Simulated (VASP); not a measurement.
# ZnNi in VASP: further runs, part 2 of 2

VASP 6.6.1. The steps go on from the part before.

## (3) Single point, PBEsol, collinear spin, ferromagnetic start

INCAR reads:

```
SYSTEM = ZnNi
  PREC = Accurate
  ENCUT = 520
  EDIFF = 1E-6
  ISMEAR = -1
  SIGMA = 0.05
  LREAL = .False.
  LASPH = .True.
  NELM = 150
  ALGO = Normal
  ISIF = 2
  LWAVE = .False.
  LCHARG = .True.
  ISPIN = 2
  MAGMOM = 0 1.5
  LORBIT = 11
  LMAXMIX = 4
  GGA = PS
  LELF = .True.
  LVHAR = .True.
  NBANDS = 22
```

KPOINTS reads:

```
Automatic mesh
0
Gamma
  8 8 7
  0 0 0
```

POSCAR reads:

```
ZnNi
1.0
    2.7541809127      0.0000000000      0.0000000000
    0.0000000000      2.7541809127      0.0000000000
    0.0000000000      0.0000000000      3.2140000000
Zn Ni
1 1
Direct
    0.5041303271      0.4663058490      0.4725695804
    0.0036753829     -0.0343296590     -0.0278594704
```

Potentials or basis: VASP PAW PBE potentials, release 64 (Zn, Ni).

Launch:

```console
cat potpaw_PBE.64/Zn/POTCAR potpaw_PBE.64/Ni/POTCAR > POTCAR
mpirun -np 1 vasp_std > vasp.out
```

OUTCAR:

```text
SYSTEM = ZnNi
   PREC = Accurate
   ENCUT = 520
   EDIFF = 1E-6
   ISMEAR = -1
   LREAL = .False.
   LASPH = .True.
   NELM = 150
   ISIF = 2
   ISPIN = 2
   LORBIT = 11
   GGA = PS

 ion  position               nearest neighbor table
   1  0.504  0.466  0.473-   2 2.52   2 2.52   2 2.52   2 2.52   2 2.53   2 2.53   2 2.53   2 2.53

   2  0.004  0.966  0.972-   1 2.52   1 2.52   1 2.52   1 2.52   1 2.53   1 2.53   1 2.53   1 2.53

  LATTYP: Found a simple tetragonal cell.
 ALAT       =     2.7541809127
 C/A-ratio  =     1.1669531167

  Lattice vectors:

 A1 = (   2.7541809127,   0.0000000000,   0.0000000000)
 A2 = (   0.0000000000,   2.7541809127,   0.0000000000)
 A3 = (   0.0000000000,   0.0000000000,   3.2140000000)

Analysis of symmetry for initial positions (statically):
=====================================================================
 Subroutine PRICEL returns:
 Original cell was already a primitive cell.

 Routine SETGRP: Setting up the symmetry group for a
 simple tetragonal supercell.

 Subroutine GETGRP returns: Found  1 space group operations
[... 800 lines left out ...]
      6      -0.8171      1.00000
[... 589 lines left out ...]
     21      30.5919      0.00000
     22      30.6664      0.00000

 [... further k-points ...]

------------------------ aborting loop because EDIFF is reached ----------------------------------------

  FORCE on cell =-STRESS in cart. coord.  units (eV):
  Direction    XX          YY          ZZ          XY          YZ          ZX
  --------------------------------------------------------------------------------------
  -------------------------------------------------------------------------------------
  Total       -1.3608896     -1.3599428     -1.1042288      0.0002196      0.0001042      0.0000718
  in kB      -89.4340049    -89.3717824    -72.5669475      0.0144343      0.0068500      0.0047174
  external PRESSURE =     -83.7909116 kB  Pullay stress =       0.0000000 kB

 VOLUME and BASIS-vectors are now :
 -----------------------------------------------------------------------------
  energy-cutoff  :      520.00
  volume of cell :       24.38
      direct lattice vectors                 reciprocal lattice vectors
     2.754180913  0.000000000  0.000000000     0.363084355  0.000000000  0.000000000
     0.000000000  2.754180913  0.000000000     0.000000000  0.363084355  0.000000000
     0.000000000  0.000000000  3.214000000     0.000000000  0.000000000  0.311138768

 POSITION                                       TOTAL-FORCE (eV/Angst)
 -----------------------------------------------------------------------------------
      1.38847      1.28429      1.51884        -0.005392     -0.008890     -0.007991
      0.01012      2.65963      3.12446         0.005392      0.008890      0.007991
 -----------------------------------------------------------------------------------
    total drift:                                0.000230     -0.000104      0.000721

  FREE ENERGIE OF THE ION-ELECTRON SYSTEM (eV)
  ---------------------------------------------------
  free  energy   TOTEN  =        -8.2248166762 eV

  energy  without entropy=       -8.2165504947  energy(sigma->0) =       -8.22068359

 total charge

# of ion       s       p       d       tot
------------------------------------------
    1        0.606   0.546   9.745  10.897
    2        0.424   0.417   8.420   9.260
--------------------------------------------------
tot          1.030   0.962  18.165  20.157

 magnetization (x)

# of ion       s       p       d       tot
------------------------------------------
    1       -0.000   0.000   0.000   0.000
    2        0.000   0.000  -0.000  -0.000
--------------------------------------------------
tot          0.000   0.000  -0.000   0.000
```

OSZICAR:

```text
N       E                     dE             d eps       ncg     rms          rms(c)
DAV:   1     0.112790759834E+03    0.11279E+03   -0.96207E+03 21464   0.149E+03
DAV:   2    -0.175172303260E+01   -0.11454E+03   -0.10722E+03 20344   0.269E+02
DAV:   3    -0.902730762910E+01   -0.72756E+01   -0.71669E+01 22780   0.705E+01
DAV:   4    -0.910503384503E+01   -0.77726E-01   -0.77691E-01 22286   0.704E+00
DAV:   5    -0.910663597816E+01   -0.16021E-02   -0.16021E-02 23038   0.980E-01    0.117E+01
DAV:   6    -0.100976389434E+02   -0.99100E+00   -0.11960E+01 23744   0.525E+01    0.128E+01
DAV:   7    -0.824749532766E+01    0.18501E+01   -0.59939E+00 23798   0.586E+01    0.345E+00
DAV:   8    -0.823309211977E+01    0.14403E-01   -0.14171E-01 25556   0.490E+00    0.140E+00
DAV:   9    -0.822532003638E+01    0.77721E-02   -0.65016E-03 27040   0.101E+00    0.531E-01
DAV:  10    -0.822489711948E+01    0.42292E-03   -0.11287E-03 25398   0.392E-01    0.179E-01
DAV:  11    -0.822482051833E+01    0.76601E-04   -0.11777E-04 26524   0.114E-01    0.459E-02
DAV:  12    -0.822481751038E+01    0.30080E-05   -0.97059E-06 26260   0.346E-02    0.290E-02
DAV:  13    -0.822481667618E+01    0.83419E-06   -0.29417E-06 20222   0.198E-02
   1 F= -.82248167E+01 E0= -.82206836E+01  d E =-.826618E-02  mag=     0.0002
```

Wall time 5 min (1 thread of Intel Xeon Platinum 8375C at 2.90GHz (Ice Lake), shared host); peak memory 0.27 GiB.

Results:

- Free energy: -8.2248 eV
- Pressure: -8.4 GPa
- Largest force: 0.013 eV/Å
- Band gap on the k mesh: zero (filled and empty bands overlap)
- Net moment: 0.00 μB per cell
- Valence electrons inside the program's atomic spheres: Zn 10.90; Ni 9.26

Forces on the atoms (eV/Å):
```
Zn  -0.005 -0.009 -0.008
Ni   0.005  0.009  0.008
```

Levels at points of the mesh, in eV from the Fermi level:
Spin up:
```tsv
k point	band 8	band 9	band 10	band 11	band 12	band 13	band 14	band 15
(0.00, 0.00, 0.00)	-2.09	-0.91	-0.91	-0.71	3.82	9.13	9.13	9.71
(0.50, 0.00, 0.00)	-2.17	-2.11	-1.41	-0.97	0.26	10.66	11.01	12.01
(0.00, 0.50, 0.00)	-2.17	-2.11	-1.41	-0.97	0.26	10.66	11.01	12.01
(0.50, 0.50, 0.00)	-1.30	-1.30	-0.55	-0.55	-0.36	4.31	4.88	12.63
```
Spin down:
| k point | band 7 | band 8 | band 9 | band 10 | band 11 | band 12 | band 13 | band 14 | band 15 | band 16 |
| --- | --- | --- | --- | --- | --- | --- | --- | --- | --- | --- |
| (0.00, 0.00, 0.00) | -2.27 | -2.09 | -0.91 | -0.91 | -0.71 | 3.82 | 9.13 | 9.13 | 9.71 | 14.09 |
| (0.50, 0.00, 0.00) | -4.09 | -2.17 | -2.11 | -1.41 | -0.97 | 0.26 | 10.66 | 11.01 | 12.01 | 13.59 |
| (0.00, 0.50, 0.00) | -4.09 | -2.17 | -2.11 | -1.41 | -0.97 | 0.26 | 10.66 | 11.02 | 12.01 | 13.59 |
| (0.50, 0.50, 0.00) | -1.49 | -1.30 | -1.30 | -0.55 | -0.55 | -0.36 | 4.31 | 4.88 | 12.63 | 14.26 |

Caveat: the cell stands under tension; the moments typed at the start vanished in this run; the PAW data sets were made with another functional, which shifts forces and pressure a little.
